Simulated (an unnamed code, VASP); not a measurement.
## C (amorphous carbon) in two plane-wave programs

One calculation is typed for both programs; each brings its own data sets. How far apart do they land? Of the first pair: The structure shown is the start of the unnamed-code relaxation below; VASP solves that cell, so the two are compared at the walk's first step.

Method: plane waves, with VASP 6.6.1 beside it; revPBE, in the unnamed code.

### Step 1. Set-up

The cell holds 160 atoms: 160 C. Its edges and angles: a = 10.570 Å, b = 10.823 Å, c = 10.742 Å, α = 88.7°, β = 90.3°, γ = 85.9°. As first built, before any earlier steps moved the atoms or strained the cell (in the runner's words): 160 atoms (160 C) placed at random at 2.49 g/cm^3, melted at 5500 K for 10 ps at fixed volume with the LCBOP (Los and Fasolino, Phys. Rev. B 68, 024107 (2003)). Quenched from 5500 K to 700 K at 500 K/ps and fixed volume, held 5 ps.

### Step 2. The unnamed code: relaxation, revPBE

The unnamed code runs on its default PAW (the set named soft_2) files.

The two programs are compared at the cell with which this relaxation starts, whose forces are those of its first step.

The input, input.yaml:

```yaml
crystal:
  lattice:
    - [10.5632, 0.37893, -0.02581]
    - [0.37893, 10.81601, 0.12365]
    - [-0.02581, 0.12365, 10.74126]
  atoms:
    - { symbol: C, position: [0.69902, 0.6327, 0.1905] }
    - { symbol: C, position: [0.82086, 0.07818, 0.80726] }
    - { symbol: C, position: [0.17544, 0.1261, 0.89708] }
    - { symbol: C, position: [0.62093, 0.26778, 0.46602] }
    - { symbol: C, position: [0.17744, 0.24583, 0.68747] }
    - { symbol: C, position: [0.3723, 0.84636, 0.04077] }
    - { symbol: C, position: [0.5885, 0.62301, 0.63386] }
    - { symbol: C, position: [0.23325, 0.74207, 0.26349] }
    - { symbol: C, position: [0.43021, 0.65866, 0.30905] }
    - { symbol: C, position: [0.1681, 0.08122, 0.12777] }
    - { symbol: C, position: [0.46798, 0.59299, 0.67336] }
    - { symbol: C, position: [0.59852, 0.1162, 0.96866] }
    - { symbol: C, position: [0.74268, 0.98241, 0.56169] }
    - { symbol: C, position: [0.62683, 0.7982, 0.49262] }
    - { symbol: C, position: [0.66102, 0.89022, 0.0454] }
    - { symbol: C, position: [0.95018, 0.55416, 0.76053] }
    - { symbol: C, position: [0.95074, 0.0837, 0.56292] }
    - { symbol: C, position: [0.80907, 0.09445, 0.38213] }
    - { symbol: C, position: [0.78633, 0.33658, 0.78926] }
    - { symbol: C, position: [0.12579, 0.44358, 0.57144] }
    - { symbol: C, position: [0.4021, 0.79072, 0.56599] }
    - { symbol: C, position: [0.91261, 0.98338, 0.76684] }
    - { symbol: C, position: [0.47576, 0.7549, 0.98338] }
    - { symbol: C, position: [0.47859, 0.98733, 0.75357] }
    - { symbol: C, position: [0.13717, 0.18373, 0.47417] }
    - { symbol: C, position: [0.50917, 0.35766, 0.01293] }
    - { symbol: C, position: [0.18453, 0.28977, 0.26069] }
    - { symbol: C, position: [0.34046, 0.01019, 0.76395] }
    - { symbol: C, position: [0.55867, 0.29302, 0.12489] }
    - { symbol: C, position: [0.53674, 0.04051, 0.65657] }
[... 124 atom lines left out ...]
    - { symbol: C, position: [0.37811, 0.29937, 0.96798] }
    - { symbol: C, position: [0.6733, 0.35677, 0.85066] }
    - { symbol: C, position: [0.245, 0.83925, 0.0002] }
    - { symbol: C, position: [0.19926, 0.16221, 0.34712] }
    - { symbol: C, position: [0.8047, 0.31118, 0.56821] }
    - { symbol: C, position: [0.2566, 0.96102, 0.67559] }
kpoints:
  mp_grid: { grid: [1, 1, 1] }
hamiltonian:
  xc: revpbe
scf:
  occupations: { method: gaussian, width: 0.05 }
output:
  forces: true
  eigenvalues: true
  stress: true
relax:
  f_tol: 0.05
  max_steps: 70
```

Command:

```console
$ dft run input.yaml --threads 4 --pin off --max-ram 8192MiB --backend cpu --events-out ev --progress --plain --runs-dir out
```

Numbers of over 12 decimals in the logs are rounded to 6 here.

Log:

```text
Warning: output.stress: scf.convergence.dr2_threshold = 1e-7 eV (the SCF's general default) is looser than the 1.08e-8 eV advised for a printed stress (1e-10 eV for each atom of the cell: 160, of which 108 are counted). What an SCF threshold leaves in a stress goes as its square root, and in the free energy as the threshold itself, and one threshold admits the most on a small cell: [figures from the program's tests c [...]
Engine: dft, aarch64-unknown-linux-gnu
Pseudopotentials: kind: paw
Pseudopotential: C, paw, valence charge 4, recommended cutoff 420 eV (normal), C.paw
Functional definition: revPBE
  parameter kappa = 1.245
  parameter beta = 0.066725
  exchange = pbe_x(kappa = kappa, mu = beta*pi^2/3)
  correlation = pbe_c(beta = beta)
Crystal: 160 atoms, lattice volume = 1225.494 Å³
Basis set: ecut = 420 eV, 23929 PW (Γ), exchange–correlation on 144×150×144 points (8 copies of the dense FFT grid, shifted against one another)
Bands: 480, of which v1, the nominal top of the filled ones, is band 320 counted from 1 (319 counted from 0)
Symmetry: 1 space group operations
Space group: P1 (ITA 1), of the structure as read, at distance tolerance 1.1e-4 Å
k-points: 1
Non-local potential: C, projectors of the file, l = 0: 2, l = 1: 2, l = 2: 1
PAW form: soft (Blöchl's): semilocal exchange-correlation on the pseudo side does not see the compensation charge
PAW frozen core: C, regenerated for the run's functional, and the local potential with it (the file was generated under x = pbe(κ = 0.804, μ = 0.219515), c = pbe(β = 0.066725))
PAW one-centre angular grid: C, 110 points (default); XC on 64 Gauss nodes
Initial density: superposition of atomic densities (neutral atoms: chi_scale 0, normalization atom), corrected by the library's trained network
Initial wavefunctions: pseudopotential atomic-orbital guess
Functional: x = revpbe(κ = 1.245, μ = 0.219515), c = pbe(β = 0.066725)
SCF iter   1: F=—  HF=-40155.809213 eV  |F-HF|=—  |Δ(HF+E_count)|=         —  Δρ=1.53e-2  dr2=4.30e0  ethr=1.77e-3  ⟨swp⟩=5.0  Hψ=1931  notcnv=0  defer=126
preconditioner: auto → Resta (q_TF=auto, 2.448 Å⁻¹)  ε∞=4.2  [insulator: Δε(μ)=0.267 eV  Ē_g=14.968 eV  σ=0.050 eV  W_gap=1.00  n_scr=296 (ndim 8)  ℏωp=26.8 eV  f_vac=0.009  D(μ)=0.04/eV (n_scr^D=0)  ε∞_Penn≈4.2]
SCF iter   2: F=—  HF=-40155.361876 eV  |F-HF|=—  |Δ(HF+E_count)|=   4.47e-1  Δρ=7.61e-3  dr2=9.92e-1  ethr=6.71e-4  ⟨swp⟩=1.0  Hψ=552  notcnv=0  defer=126
SCF iter   3: F=—  HF=-40155.242183 eV  |F-HF|=—  |Δ(HF+E_count)|=   1.20e-1  Δρ=1.25e-3  dr2=1.54e-2  ethr=1.55e-4  ⟨swp⟩=2.0  Hψ=473  notcnv=0  defer=149
SCF iter   4: F=—  HF=-40155.248382 eV  |F-HF|=—  |Δ(HF+E_count)|=   6.20e-3  Δρ=3.03e-4  dr2=1.05e-3  ethr=2.41e-6  ⟨swp⟩=2.0  Hψ=799  notcnv=0  defer=149
SCF iter   5: F=—  HF=-40155.249147 eV  |F-HF|=—  |Δ(HF+E_count)|=   7.65e-4  Δρ=7.60e-5  dr2=9.51e-5  ethr=1.63e-7  ⟨swp⟩=2.0  Hψ=651  notcnv=0  defer=149
SCF iter   6: F=—  HF=-40155.249264 eV  |F-HF|=—  |Δ(HF+E_count)|=   1.17e-4  Δρ=2.33e-5  dr2=9.93e-6  ethr=9.77e-9  ⟨swp⟩=19.0  Hψ=2985  notcnv=0
SCF iter   7: F=-40155.249280 eV  HF=-40155.249279 eV  |F-HF|=9.30e-7  |Δ(HF+E_count)|=   1.54e-5  Δρ=7.32e-6  dr2=9.46e-7  ethr=1.55e-9  ⟨swp⟩=4.0  Hψ=1583  notcnv=0
SCF 1 converged in 7 iterations: F = -40155.249280 eV  dr2 = 9.46e-7
  greatest PAW one-centre occupation: 0.715 electrons in one spin orbital (limit 2), on the C atom at site 147 (counted from 0), in its partial waves of l = 0
relax step   1: F+E_penalty+E_count = -40155.24928017 eV  Δ(F+E_penalty+E_count) = +0.000e0 eV  max|allowed force component| = 9.554e-1 eV/Å  Δτ_max = 0.0000 Å  (7 SCF iters, dr2 threshold 6.25e-5 eV, accepted)
Initial density: handed on by an earlier stage of this run
Initial wavefunctions: those handed on with the density
iter 1 solved again at ethr=1.71e-4 eV; its pass at ethr=3.10e-3 eV (dr2=1.10e0 eV) is discarded
[...]
- { symbol: C, position: [0.594183, 0.976170, 0.959716] }
    - { symbol: C, position: [0.855757, 0.749656, 0.086569] }
    - { symbol: C, position: [0.300070, 0.117314, 0.131466] }
    - { symbol: C, position: [0.887562, 0.607344, 0.103581] }
    - { symbol: C, position: [0.503834, 0.550331, 0.329253] }
    - { symbol: C, position: [0.258337, 0.594697, 0.016951] }
    - { symbol: C, position: [0.310539, 0.096251, 0.863833] }
    - { symbol: C, position: [0.507376, 0.784941, 0.461346] }
    - { symbol: C, position: [0.101076, 0.085708, 0.00860861] }
    - { symbol: C, position: [0.897511, 0.395222, 0.051039] }
    - { symbol: C, position: [0.348586, 0.135692, 0.514919] }
    - { symbol: C, position: [0.049368, 0.730204, 0.662627] }
    - { symbol: C, position: [0.202458, 0.819022, 0.880227] }
    - { symbol: C, position: [0.470501, 0.776264, 0.331735] }
    - { symbol: C, position: [0.293405, 0.607612, 0.887023] }
    - { symbol: C, position: [0.922065, 0.629044, 0.447350] }
    - { symbol: C, position: [0.054181, 0.318872, 0.208578] }
    - { symbol: C, position: [0.777192, 0.180396, 0.087792] }
    - { symbol: C, position: [0.266965, 0.720455, 0.823630] }
    - { symbol: C, position: [0.137596, 0.075226, 0.252020] }
    - { symbol: C, position: [0.118622, 0.968545, 0.712791] }
    - { symbol: C, position: [0.220179, 0.432673, 0.789469] }
    - { symbol: C, position: [0.046240, 0.555240, 0.264009] }
    - { symbol: C, position: [0.231977, 0.735256, 0.399339] }
[...]
- { symbol: C, position: [0.896744, 0.777739, 0.833083] }
    - { symbol: C, position: [0.019366, 0.044049, 0.303888] }
    - { symbol: C, position: [0.380527, 0.300349, 0.963487] }
    - { symbol: C, position: [0.673920, 0.360802, 0.852735] }
    - { symbol: C, position: [0.231139, 0.826555, 0.00962763] }
    - { symbol: C, position: [0.201209, 0.161377, 0.344321] }
    - { symbol: C, position: [0.802488, 0.321437, 0.558651] }
    - { symbol: C, position: [0.255418, 0.963306, 0.675140] }
```

The job ended after 5.5 min (4 threads of Arm Neoverse V1, shared host; peak memory 1.8 GiB).

### Step 3. VASP: single point, revPBE, start cell, pair 1

The same cell, functional, mesh and smearing now go to VASP, with its own data sets.

Lines of VASP's logs that name or quote its potential files are left out.

The input, INCAR:

```
SYSTEM = C
PREC = Accurate
ENCUT = 520
EDIFF = 1E-06
NELM = 120
ISMEAR = 0
SIGMA = 0.05
LREAL = Auto
ALGO = Normal
GGA = RE
NBANDS = 432
LORBIT = 11
LWAVE = .FALSE.
LCHARG = .FALSE.
ISIF = 2
LASPH = .TRUE.
GGA_COMPAT = .FALSE.
EFERMI = MIDGAP
```

The input, POSCAR:

```
C
1.0
   10.5632000000      0.3789300000     -0.0258100000
    0.3789300000     10.8160100000      0.1236500000
   -0.0258100000      0.1236500000     10.7412600000
C
160
Direct
    0.6990181596      0.6326978008      0.1904998646
    0.8208600973      0.0781834933      0.8072627429
    0.1754364681      0.1260999487      0.8970768566
    0.6209253625      0.2677780148      0.4660175186
    0.1774360661      0.2458261975      0.6874689948
    0.3722962315      0.8463642487      0.0407732451
    0.5885036137      0.6230136208      0.6338598678
    0.2332539731      0.7420695776      0.2634945418
    0.4302096621      0.6586594242      0.3090475860
    0.1681043743      0.0812223383      0.1277685888
    0.4679810128      0.5929919404      0.6733618902
    0.5985183486      0.1162008173      0.9686554024
    0.7426758749      0.9824070478      0.5616933053
    0.6268320068      0.7982020948      0.4926219871
    0.6610157461      0.8902180400      0.0454029933
    0.9501799636      0.5541608530      0.7605255022
    0.9507357082      0.0837029965      0.5629217255
    0.8090704607      0.0944496195      0.3821342574
    0.7863271444      0.3365792661      0.7892628125
    0.1257916918      0.4435808636      0.5714411447
    0.4021016506      0.7907211088      0.5659862603
    0.9126078670      0.9833816142      0.7668429283
    0.4757579201      0.7549018693      0.9833795752
    0.4785879916      0.9873298914      0.7535679255
    0.1371666533      0.1837268890      0.4741736483
    0.5091738779      0.3576605026      0.0129330318
    0.1845299073      0.2897687628      0.2606894172
    0.3404608417      0.0101910295      0.7639538726
    0.5586745563      0.2930155078      0.1248911229
    0.5367404282      0.0405074128      0.6565658525
[... 124 atom lines left out ...]
    0.3781090780      0.2993740029      0.9679815403
    0.6732965615      0.3567659040      0.8506603211
    0.2450003914      0.8392500792      0.0002001802
    0.1992570957      0.1622108670      0.3471180711
    0.8047041119      0.3111789186      0.5682100740
    0.2565961690      0.9610227116      0.6755904139
```

The input, KPOINTS:

```
Automatic mesh
0
Gamma
1 1 1
0 0 0
```

PAW data sets: C (PBE family, release 64).

Command:

```console
$ export OMP_NUM_THREADS=3
$ mpirun -np 1 vasp_gam
```

Log:

```text
[banner, memory and clock lines left out]
running    1 mpi-ranks, on    1 nodes
[...]
Offloading initialized ...    1 GPUs detected
[...]
|                                                                             |
|               ----> ADVICE to this user running VASP <----                  |
|                                                                             |
|     You enforced a specific xc type in the INCAR file but a different       |
|     [... a line on the potential file left out ...]
|     I HOPE YOU KNOW WHAT YOU ARE DOING!                                     |
|                                                                             |

 LDA part: xc-table for (Slater+PW92), standard interpolation
 POSCAR, INCAR and KPOINTS ok, starting setup
[...]
entering main loop
       N       E                     dE             d eps       ncg     rms          rms(c)
DAV:   1     0.452722393388E+04    0.45272E+04   -0.38125E+05   864   0.150E+03
DAV:   2    -0.936768775454E+03   -0.54640E+04   -0.51332E+04  1128   0.345E+02
DAV:   3    -0.134402150668E+04   -0.40725E+03   -0.39429E+03  1016   0.931E+01
DAV:   4    -0.135477112327E+04   -0.10750E+02   -0.10656E+02  1016   0.162E+01
[...]
DAV:  18    -0.127195286407E+04   -0.79586E-05   -0.11315E-05   968   0.555E-03    0.391E-03
DAV:  19    -0.127195286556E+04   -0.14893E-05   -0.27703E-06   752   0.279E-03    0.159E-03
DAV:  20    -0.127195286574E+04   -0.18378E-06   -0.48535E-07   528   0.123E-03
   1 F= -.12719529E+04 E0= -.12719527E+04  d E =-.281497E-03
```

Parts of OUTCAR (step 3):

```text
  FREE ENERGIE OF THE ION-ELECTRON SYSTEM (eV)
  ---------------------------------------------------
  free  energy   TOTEN  =     -1271.9528657424 eV

  energy  without entropy=    -1271.9525842453  energy(sigma->0) =    -1271.95272499
```

The run ends at a pressure of 19.67 GPa, with forces up to 1.1 eV/Å.

### Step 4. Side by side

Known differences besides the potentials themselves: the cutoff is 420 eV in the unnamed code and 520 eV in VASP (PREC = Accurate, projectors in real space); the unnamed code makes its cores anew for this functional, VASP keeps those of its PBE data sets. Total energies have different zeros and are not compared.

Forces on 9 of the 160 atoms, those with the largest forces and the largest differences (eV/Å; atoms numbered as in POSCAR):

| atom | unnamed code x, y, z | VASP x, y, z |
| --- | --- | --- |
| C1 | -0.368, 0.955, 0.316 | -0.381, 0.978, 0.325 |
| C2 | -0.758, -0.222, 0.646 | -0.788, -0.224, 0.660 |
| C25 | -0.441, 0.032, -0.756 | -0.475, 0.028, -0.799 |
| C48 | -0.193, -0.189, -0.570 | -0.209, -0.219, -0.633 |
| C53 | -0.372, 0.007, 0.491 | -0.404, 0.056, 0.533 |
| C83 | 0.356, -0.013, 0.893 | 0.372, -0.003, 0.950 |
| C94 | -0.477, 0.672, -0.477 | -0.486, 0.712, -0.498 |
| C95 | -0.520, 0.002, -0.714 | -0.548, 0.004, -0.722 |
| C104 | 0.363, 0.685, 0.401 | 0.372, 0.715, 0.419 |

The forces differ by 16 meV/Å r.m.s., which is 5.2 % of the r.m.s. force of 0.311 eV/Å (both taken over all components).

### Step 5. The unnamed code: relaxation, revPBE

This run makes the geometry at which the two programs are then compared.

The structure compared here is the end of the unnamed-code relaxation.

This is the run of step 2 again, met here at its other cell.

### Step 6. VASP: single point, revPBE, relaxed atoms in a fixed cell, pair 2

The same cell, functional, mesh and smearing now go to VASP, with its own data sets.

INCAR, as its differences from that of step 3:

```diff
@@ -2,3 +2,3 @@
 PREC = Accurate
-ENCUT = 520
+ENCUT = 600
 EDIFF = 1E-06
```

The input, POSCAR:

```
C
1.0
   10.5632000000      0.3789300000     -0.0258100000
    0.3789300000     10.8160100000      0.1236500000
   -0.0258100000      0.1236500000     10.7412600000
C
160
Direct
    0.6845300000      0.6255200000      0.2302500000
    0.7997200000      0.0874200000      0.8192200000
    0.1751200000      0.1219400000      0.8963400000
    0.6190100000      0.2796100000      0.4625900000
    0.1821400000      0.2415000000      0.6859300000
    0.3612800000      0.8374100000      0.0445000000
    0.5954200000      0.6150900000      0.6130300000
    0.2239100000      0.7414200000      0.2648300000
    0.4197900000      0.6567500000      0.3120600000
    0.1705600000      0.0746900000      0.1264600000
    0.4718900000      0.5890300000      0.6565800000
    0.6043700000      0.1086000000      0.9621800000
    0.7438500000      0.9892000000      0.5601600000
    0.6360700000      0.8027900000      0.4789300000
    0.6552200000      0.8821800000      0.0487300000
    0.9537100000      0.5565600000      0.7665000000
    0.9510100000      0.0899200000      0.5632100000
    0.8111100000      0.1001200000      0.3776800000
    0.7872600000      0.3441300000      0.7870700000
    0.1285800000      0.4440800000      0.5707200000
    0.4138000000      0.7990800000      0.5665000000
    0.9089900000      0.0026000000      0.7840600000
    0.4674500000      0.7454200000      0.9864000000
    0.4781600000      0.9812700000      0.7530900000
    0.1396600000      0.1831000000      0.4716100000
    0.5045800000      0.3601100000      0.0101000000
    0.1864300000      0.2916000000      0.2604900000
    0.3400800000      0.0073700000      0.7651900000
    0.5564100000      0.2912100000      0.1205100000
    0.5376700000      0.0387000000      0.6566600000
[... 124 atom lines left out ...]
    0.3805300000      0.3003500000      0.9634900000
    0.6739200000      0.3608000000      0.8527300000
    0.2311400000      0.8265600000      0.0096300000
    0.2012100000      0.1613800000      0.3443200000
    0.8024900000      0.3214400000      0.5586500000
    0.2554200000      0.9633100000      0.6751400000
```

KPOINTS is that of step 3.

Log:

```text
[banner, memory and clock lines left out]
running    1 mpi-ranks, on    1 nodes
[...]
Offloading initialized ...    1 GPUs detected
[...]
[... a notice as in an earlier step ...]

 LDA part: xc-table for (Slater+PW92), standard interpolation
 POSCAR, INCAR and KPOINTS ok, starting setup
[...]
entering main loop
       N       E                     dE             d eps       ncg     rms          rms(c)
DAV:   1     0.486116349370E+04    0.48612E+04   -0.41237E+05   864   0.168E+03
DAV:   2    -0.889667482671E+03   -0.57508E+04   -0.53934E+04  1104   0.362E+02
DAV:   3    -0.133891657602E+04   -0.44925E+03   -0.43310E+03  1024   0.979E+01
DAV:   4    -0.135161349550E+04   -0.12697E+02   -0.12591E+02  1032   0.174E+01
[...]
DAV:  18    -0.127621194597E+04   -0.14042E-04   -0.18351E-05   952   0.721E-03    0.623E-03
DAV:  19    -0.127621194932E+04   -0.33485E-05   -0.62337E-06   984   0.408E-03    0.227E-03
DAV:  20    -0.127621194970E+04   -0.37860E-06   -0.88161E-07   568   0.161E-03
   1 F= -.12762119E+04 E0= -.12762056E+04  d E =-.126778E-01
```

OUTCAR, selected parts (step 6):

```text
  FREE ENERGIE OF THE ION-ELECTRON SYSTEM (eV)
  ---------------------------------------------------
  free  energy   TOTEN  =     -1276.2119496958 eV

  energy  without entropy=    -1276.1992718965  energy(sigma->0) =    -1276.20561080
```

The run ends at a pressure of 11.98 GPa, with forces up to 0.083 eV/Å.

### Step 7. Differences

What differs besides the data sets and the points named for the pairs above, as far as they apply: the cutoff is 420 eV in the unnamed code and 600 eV in VASP (PREC = Accurate, projectors in real space). Total energies have different zeros and are not compared.

Both answers:

| quantity | unnamed code | VASP | difference |
| --- | --- | --- | --- |
| pressure (GPa) | 12.06 | 11.98 | +0.08 |
| gap on the k mesh (eV) | 0.123 | 0.123 | 0.000 |

The largest component of a force difference here is 55 meV/Å. A gap on the mesh is an upper bound, since the band edges may lie between its points.

### Step 8. What came out

```yaml
r_m_s_force_difference_single_point_revpbe_start_cell_pair_1: 5.2 % of the r.m.s. force
r_m_s_force_difference_single_point_revpbe_relaxed_atoms_in_a_fixed_cell_pair_2: 16 meV/Å
```

What this shows: The r.m.s. force difference is 5.2 % of the r.m.s. force (single point, revPBE, start cell, pair 1), beyond the 3 % picked in this series as the mark of a large difference. What causes the difference of the single point, revPBE, start cell, pair 1 pair stays open here. What causes the difference of the single point, revPBE, relaxed atoms in a fixed cell, pair 2 pair stays open here. How closely two codes agree says nothing of how well the functional describes the real material.

[Lines on the potential files, build, host, timing and source positions are cut from VASP's logs without a mark.]

[Logs are printed without paths, hosts, clocks, repeated set-up lines and the standing remarks that a program may print on its own settings, such as how far it seeks lower states.]

[Hosts, paths, dates, database ids (printed as entryN), source tags and the programs' standing remarks are cut or masked in the printed files.]

[VASP runs that did not converge can be left out without a line of their own.]
